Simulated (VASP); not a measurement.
# A vacancy on the Sn site in SnPHO3, part 9 of 17

How easily does a vacancy on the Sn site form in SnPHO3? The host is relaxed first, then a supercell is run with and without the defect. The start is a cell from a database of measured crystal structures.

VASP 6.6.1, plane waves and PAW; the level of theory is named at each step.

So far. Step 6 (Reference Sn): The run ended after 7 ionic steps, 0.003 eV below its first step, once forces and stress met EDIFFG = -0.02. Step 6 (Reference Sn): Energy at zero smearing: -8.49029 eV.

### 11. Relaxing the defect, charge -1, spin collinear

Level of this step: PBEsol, spin-polarised, with small moments to start from; plane waves and PAW (Sn, P, O, H) (VASP).

This cell carries charge -1, set by NELECT and balanced by a uniform background.

File INCAR:

```
SYSTEM = Sn3P4H4O12
PREC = Normal
ENCUT = 400
EDIFF = 1E-05
NELM = 120
ISMEAR = 0
SIGMA = 0.05
LREAL = Auto
ALGO = Fast
GGA = PS
NELECT = 109
NBANDS = 91
ISPIN = 2
MAGMOM = 0 0 0 0 0 0 0 0.6 0 0.6 0 0 0 0.6 0 0 0.6 0 0 0 0 0 0
LORBIT = 11
LWAVE = True
LCHARG = .FALSE.
NCORE = 4
LASPH = .TRUE.
IBRION = 2
NSW = 50
ISIF = 2
EDIFFG = -0.03
POTIM = 0.4
MAXMIX = 40
ISYM = 0
```

File POSCAR:

```
Sn3P4H4O12
1.0
    3.5198677283     -6.0019108099     -0.0608272727
    3.5198677283      6.0019108099     -0.0608272727
   -4.9286754234      0.0000000000      8.0123231586
Sn P O H
3 4 12 4
Direct
    0.9637650000      0.2339792000      0.7746734200
    0.2339792000      0.9637650000      0.0246734200
    0.2339792000      0.9637650000      0.5246734200
    0.3646191300      0.6374690100      0.1986283100
    0.3619746800      0.6346825000      0.6965400600
    0.6346825000      0.3619746800      0.4465400600
    0.6346825000      0.3619746800      0.9465400600
    0.2009251200      0.6010703500      0.2921902600
    0.2026789600      0.5963559300      0.7883983700
    0.5945793000      0.2019702000      0.0391932100
    0.5963559300      0.2026789600      0.5383983700
    0.4300106000      0.8591836700      0.1652734300
    0.4300106000      0.8591836700      0.6652734300
    0.8609103700      0.4256024900      0.4126949200
    0.8591836700      0.4300106000      0.9152734300
    0.2425996500      0.3900313300      0.0382652800
    0.2437800100      0.3956661100      0.5395183500
    0.3833498000      0.2395752200      0.2863140900
    0.3900313300      0.2425996500      0.7882652800
    0.5971475100      0.7068709800      0.3084144400
    0.5971475100      0.7068709800      0.8084144400
    0.7068709800      0.5971475100      0.0584144400
    0.7068709800      0.5971475100      0.5584144400
```

File KPOINTS:

```
Automatic mesh
0
Gamma
2 2 2
0 0 0
```

Potentials, in the order of the species: Sn, P, O and H (PBE family, release 64).

Command:

```sh
$ mpirun -np 4 vasp_std
```

What it wrote:

```text
[... set-up lines as in an earlier step ...]
 entering main loop
       N       E                     dE             d eps       ncg     rms          rms(c)
DAV:   1     0.539413767535E+03    0.53941E+03   -0.44401E+04  2912   0.866E+02
DAV:   2    -0.111639454235E+03   -0.65105E+03   -0.62068E+03  3597   0.231E+02
DAV:   3    -0.159963089177E+03   -0.48324E+02   -0.47722E+02  3568   0.645E+01
DAV:   4    -0.160557757523E+03   -0.59467E+00   -0.59300E+00  3576   0.771E+00
DAV:   5    -0.160566656411E+03   -0.88989E-02   -0.88953E-02  3504   0.891E-01BRMIX: very serious problems
 the old and the new charge density differ
 old charge density:   108.00000 new  109.00000
    0.396E+01
RMM:   6    -0.142589298104E+03    0.17977E+02   -0.45170E+01  2912   0.178E+01    0.173E+01
RMM:   7    -0.142392739148E+03    0.19656E+00   -0.36978E+00  2912   0.524E+00    0.914E+00
RMM:   8    -0.142330125875E+03    0.62613E-01   -0.10089E+00  2912   0.273E+00    0.459E+00
RMM:   9    -0.142180517972E+03    0.14961E+00   -0.36408E-01  2912   0.170E+00    0.262E+00
[...]
RMM:  30    -0.142108588869E+03   -0.57377E-04   -0.81798E-05  2702   0.255E-02    0.128E-02
RMM:  31    -0.142108599565E+03   -0.10696E-04   -0.13810E-05  2130   0.102E-02    0.615E-03
RMM:  32    -0.142108602903E+03   -0.33379E-05   -0.16965E-06  1801   0.485E-03
   1 F= -.14210860E+03 E0= -.14210540E+03  d E =-.142109E+03  mag=     0.9778
[... from here on, the cycles between the ionic steps are left out ...]
   2 F= -.14146653E+03 E0= -.14146148E+03  d E =0.642078E+00  mag=     0.0999
   5 F= -.14264997E+03 E0= -.14264398E+03  d E =-.170343E+00  mag=    -0.2818
   9 F= -.14283100E+03 E0= -.14282628E+03  d E =-.810663E-01  mag=    -0.6290
  13 F= -.14307835E+03 E0= -.14307284E+03  d E =-.156000E+00  mag=    -0.0946
  17 F= -.14324894E+03 E0= -.14324400E+03  d E =-.822855E-01  mag=    -0.0211
  21 F= -.14333003E+03 E0= -.14332650E+03  d E =-.299719E-01  mag=    -0.1691
  25 F= -.14338354E+03 E0= -.14338063E+03  d E =-.535079E-01  mag=     0.0074
  29 F= -.14347816E+03 E0= -.14347798E+03  d E =-.555491E-01  mag=    -0.0003
  33 F= -.14355839E+03 E0= -.14355839E+03  d E =-.415190E-01  mag=     0.0003
  37 F= -.14358646E+03 E0= -.14358646E+03  d E =-.136747E-01  mag=    -0.0000
  41 F= -.14360785E+03 E0= -.14360785E+03  d E =-.158984E-01  mag=    -0.0000
  45 F= -.14363329E+03 E0= -.14363329E+03  d E =-.890278E-02  mag=    -0.0000
  49 F= -.14365244E+03 E0= -.14365244E+03  d E =-.628695E-02  mag=    -0.0000
  50 F= -.14365703E+03 E0= -.14365703E+03  d E =-.458928E-02  mag=    -0.0000
 trial-energy change:   -0.004589  1 .order   -0.004545   -0.005163   -0.003928
 step:   0.9556(harm=  1.3532)  dis= 0.01341  next Energy=  -143.661191 (dE=-0.875E-02)
 writing wavefunctions
```

Run time: 14 min. Hardware: 4 MPI ranks of Intel Xeon 6975P-C (Granite Rapids), shared host; peak memory 0.78 GiB.

OUTCAR, selected parts (step 11):

```text
 ion  position               nearest neighbor table
   1  0.964  0.234  0.775-  15 2.16   9 2.18  16 2.22  11 2.76   5 3.27
   2  0.234  0.964  0.025-  12 2.16  10 2.17  18 2.21   9 2.76   7 3.27
   3  0.234  0.964  0.525-  13 2.16  11 2.18  19 2.22   8 2.71   6 3.27
   4  0.365  0.637  0.199-  20 1.40  12 1.53  16 1.56   8 1.59
   5  0.362  0.635  0.697-  21 1.42  17 1.51  13 1.53   9 1.55   1 3.27
   6  0.635  0.362  0.447-  23 1.42  11 1.55  14 1.56  18 1.57   3 3.27
   7  0.635  0.362  0.947-  22 1.42  15 1.53  19 1.54  10 1.56   2 3.27
   8  0.201  0.601  0.292-   4 1.59   3 2.71
   9  0.203  0.596  0.788-   5 1.55   1 2.18   2 2.76
  10  0.595  0.202  0.039-   7 1.56   2 2.17
  11  0.596  0.203  0.538-   6 1.55   3 2.18   1 2.76
  12  0.430  0.859  0.165-   4 1.53   2 2.16
  13  0.430  0.859  0.665-   5 1.53   3 2.16
  14  0.861  0.426  0.413-   6 1.56
  15  0.859  0.430  0.915-   7 1.53   1 2.16
[...]
22  0.707  0.597  0.058-   7 1.42
  23  0.707  0.597  0.558-   6 1.42

 spin component 1
 k-point     1 :       0.0000    0.0000    0.0000
  band No.  band energies     occupation
    ...
     51       0.0348      1.00000
     52       0.2392      1.00000
     53       0.5870      1.00000
     54       0.8736      1.00000
     55       1.3825      1.00000
     56       5.2008      0.00000
     57       5.4632      0.00000
     58       5.8411      0.00000
     59       6.3565      0.00000
     60       6.5422      0.00000
    ...

 k-point     2 :       0.5000    0.0000    0.0000
  band No.  band energies     occupation
    ...
     50      -0.1708      1.00000
     51       0.0969      1.00000
     52       0.2227      1.00000
     53       0.4636      1.00000
     54       1.0924      1.00000
     55       1.7352      0.00000
     56       5.3264      0.00000
     57       5.5408      0.00000
     58       5.7828      0.00000
     59       6.4101      0.00000
    ...

  Total       -4.2491950      0.4102039      1.0979553     -1.0800192     -2.3850660     -0.8124795
  in kB      -20.3261107      1.9622188      5.2520917     -5.1662940    -11.4090119     -3.8865121
  external PRESSURE =      -4.3706001 kB  Pullay stress =       0.0000000 kB

 POSITION                                       TOTAL-FORCE (eV/Angst)
 -----------------------------------------------------------------------------------
      0.43516     -4.42134      6.15341         0.006124      0.084022      0.082625
      4.22060      4.31249      0.23108        -0.030933     -0.035415     -0.057753
      1.54913      3.95907      4.01975        -0.026023      0.016846      0.033330
      2.58554      1.77055      1.56254        -0.104131     -0.069409     -0.169707
     -0.06231      1.44553      5.47612        -0.019123     -0.101396      0.025053
      1.43709     -1.48000      3.67748        -0.159352      0.055647      0.116686
     -1.20385     -1.65079      7.35586         0.108526     -0.018801     -0.041858
      1.58017      2.71542      2.25398         0.029265     -0.019635     -0.009299
     -1.04816      2.28065      6.35362         0.075429     -0.053617     -0.022473
      2.71936     -2.36679      0.24760        -0.000112     -0.005440      0.040035
      0.29989     -2.41784      4.19711        -0.005843      0.038381     -0.000707
      3.91107      2.44765      1.20504         0.003480      0.072602      0.057260
      1.23403      2.27582      5.18152         0.008873     -0.039780     -0.083005
      2.83796     -2.10162      3.85217         0.077263     -0.056564      0.001979
[...]
-----------------------------------------------------------------------------------
    total drift:                                0.005782      0.006137      0.002882

  FREE ENERGIE OF THE ION-ELECTRON SYSTEM (eV)
  ---------------------------------------------------
  free  energy   TOTEN  =      -143.6570331751 eV

  energy  without entropy=     -143.6570331444  energy(sigma->0) =     -143.65703316

 magnetization (x)
# of ion       s       p       d       tot
------------------------------------------
    1       -0.000  -0.000  -0.000  -0.000
    2       -0.000  -0.000  -0.000  -0.000
    3       -0.000  -0.000  -0.000  -0.000
    4        0.000  -0.000   0.000  -0.000
    5       -0.000  -0.000   0.000  -0.000
    6        0.000   0.000   0.000   0.000
    7        0.000   0.000   0.000   0.000
    8        0.000   0.000   0.000   0.000
    9        0.000  -0.000   0.000  -0.000
   10        0.000  -0.000   0.000   0.000
   11       -0.000  -0.000   0.000  -0.000
   12        0.000   0.000   0.000   0.000
   13        0.000  -0.000   0.000  -0.000
[...]
--------------------------------------------------
tot         -0.000  -0.000  -0.000  -0.000

[... 4 parts as in an earlier step ...]

[... 16 further parts left out ...]
[key lines of the parts left out:]
E-fermi :   1.5595
```

CONTCAR:

```
Sn3P4H4O12
   1.00000000000000
     3.5198677282999999   -6.0019108099000000   -0.0608272727000000
     3.5198677282999999    6.0019108099000000   -0.0608272727000000
    -4.9286754233999996    0.0000000000000000    8.0123231585999992
  Sn              P               O               H
     3     4    12     4
Direct
     0.9742729832142136    0.2376169718407183    0.7771936070764525
     0.2671315073832271    0.9856504251545718    0.0383515891033592
     0.2476235417080028    0.9072591581002947    0.5104629588739356
     0.3617288229416584    0.6567267510987269    0.2027493636833596
     0.3542799698671620    0.5951241927507825    0.6906697288985547
     0.6544202730318256    0.4078313952279985    0.4670422565564872
     0.6143433263376528    0.3392992850387104    0.9253082760895904
     0.1997338565759729    0.6521597071739033    0.2877809210831355
     0.2206635653609998    0.6006503195772004    0.7992161613606904
     0.6094760287043570    0.2151368327081278    0.0371630892315592
     0.6151670416411958    0.2123214867495585    0.5301135670718867
     0.4640629145428761    0.8718752669797784    0.1605405934056341
     0.4452169537209223    0.8244001730867340    0.6563327985611571
     0.9227680850743086    0.5726088221676991    0.4921337146693155
     0.8362235434511084    0.4222031837458620    0.8903406401874754
     0.2242054415881688    0.3987280814567433    0.0488223407271311
     0.2119660039211943    0.3413916661919745    0.5422658910385231
     0.4442708367747419    0.2814363536547420    0.2893507467556763
     0.3557892899393928    0.1754419908876522    0.7648738646902254
     0.5775571714994874    0.7022025463039593    0.3177299371811931
     0.5921532800698061    0.6719539269382994    0.8047770278163396
     0.6483536348989628    0.5639931938873792    0.0121822322489175
     0.6287264577527671    0.5735634992785892    0.5695836236893811
```

Step by step (22 of 50):

| step | energy less that of the first step (eV) | largest force (eV/Å) |
| --- | --- | --- |
| 1 | 0.0000 | 3.2111 |
| 3 | -0.3710 | 1.0972 |
| 6 | -0.6249 | 0.6826 |
| 8 | -0.6948 | 0.5907 |
| 10 | -0.7722 | 0.6141 |
| 13 | -0.9697 | 0.9369 |
| 15 | -1.0581 | 0.9755 |
| 17 | -1.1403 | 0.9603 |
| 20 | -1.2131 | 0.3614 |
| 22 | -1.2387 | 0.5611 |
| 24 | -1.2426 | 1.6987 |
| 27 | -1.3140 | 0.5666 |
| 29 | -1.3696 | 0.5361 |
| 31 | -1.4083 | 0.6511 |
| 34 | -1.4503 | 0.3704 |
| 36 | -1.4642 | 0.3855 |
| 38 | -1.4833 | 0.5991 |
| 41 | -1.4992 | 0.3331 |
| 43 | -1.5158 | 0.3189 |
| 45 | -1.5247 | 0.3245 |
| 48 | -1.5432 | 0.1728 |
| 50 | -1.5484 | 0.2109 |

The atoms that moved most (Å):

| atom | dx | dy | dz | length |
| --- | --- | --- | --- | --- |
| O14 | 0.344 | 0.511 | 0.624 | 0.877 |
| H23 | -0.413 | 0.327 | 0.096 | 0.536 |
| Sn3 | -0.081 | -0.421 | -0.111 | 0.443 |
| H22 | -0.095 | 0.152 | -0.365 | 0.407 |
| O8 | 0.197 | 0.314 | -0.038 | 0.373 |
| O18 | 0.347 | -0.114 | 0.018 | 0.366 |
| O19 | -0.242 | -0.198 | -0.181 | 0.361 |
| O17 | -0.317 | -0.135 | 0.027 | 0.345 |

The relaxed structure:

```cif
data_structure
_symmetry_space_group_name_H-M 'P 1'
_symmetry_Int_Tables_number 1
_cell_length_a 6.9582
_cell_length_b 6.9582
_cell_length_c 9.4069
_cell_angle_alpha 105.812
_cell_angle_beta 105.812
_cell_angle_gamma 119.213
_cell_volume 334.94
loop_
_atom_site_label
_atom_site_type_symbol
_atom_site_fract_x
_atom_site_fract_y
_atom_site_fract_z
_atom_site_occupancy
Sn1 Sn 0.97427 0.23762 0.77719 1
Sn2 Sn 0.26713 0.98565 0.03835 1
Sn3 Sn 0.24762 0.90726 0.51046 1
P4 P 0.36173 0.65673 0.20275 1
P5 P 0.35428 0.59512 0.69067 1
P6 P 0.65442 0.40783 0.46704 1
P7 P 0.61434 0.33930 0.92531 1
O8 O 0.19973 0.65216 0.28778 1
O9 O 0.22066 0.60065 0.79922 1
O10 O 0.60948 0.21514 0.03716 1
O11 O 0.61517 0.21232 0.53011 1
O12 O 0.46406 0.87188 0.16054 1
O13 O 0.44522 0.82440 0.65633 1
O14 O 0.92277 0.57261 0.49213 1
O15 O 0.83622 0.42220 0.89034 1
O16 O 0.22421 0.39873 0.04882 1
O17 O 0.21197 0.34139 0.54227 1
O18 O 0.44427 0.28144 0.28935 1
O19 O 0.35579 0.17544 0.76487 1
H20 H 0.57756 0.70220 0.31773 1
H21 H 0.59215 0.67195 0.80478 1
H22 H 0.64835 0.56399 0.01218 1
H23 H 0.62873 0.57356 0.56958 1
```

The run used up its steps with a largest force of 0.21 eV/Å at its last finished step, so it is continued.

(Continued in part 10 of 17.)

[Lines on the potential files, build, host, timing and source positions are cut from VASP's logs without a mark.]

[Logs are printed without paths, hosts, clocks, repeated set-up lines and the standing remarks that a program may print on its own settings, such as how far it seeks lower states.]

[Hosts, paths, dates, database ids (printed as entryN), source tags and the programs' standing remarks are cut or masked in the printed files.]

[In band tables of VASP the shares of atoms and orbitals are scaled to a sum of 1 inside the atoms' spheres.]

[Runs that stopped without an error message from VASP are left out.]
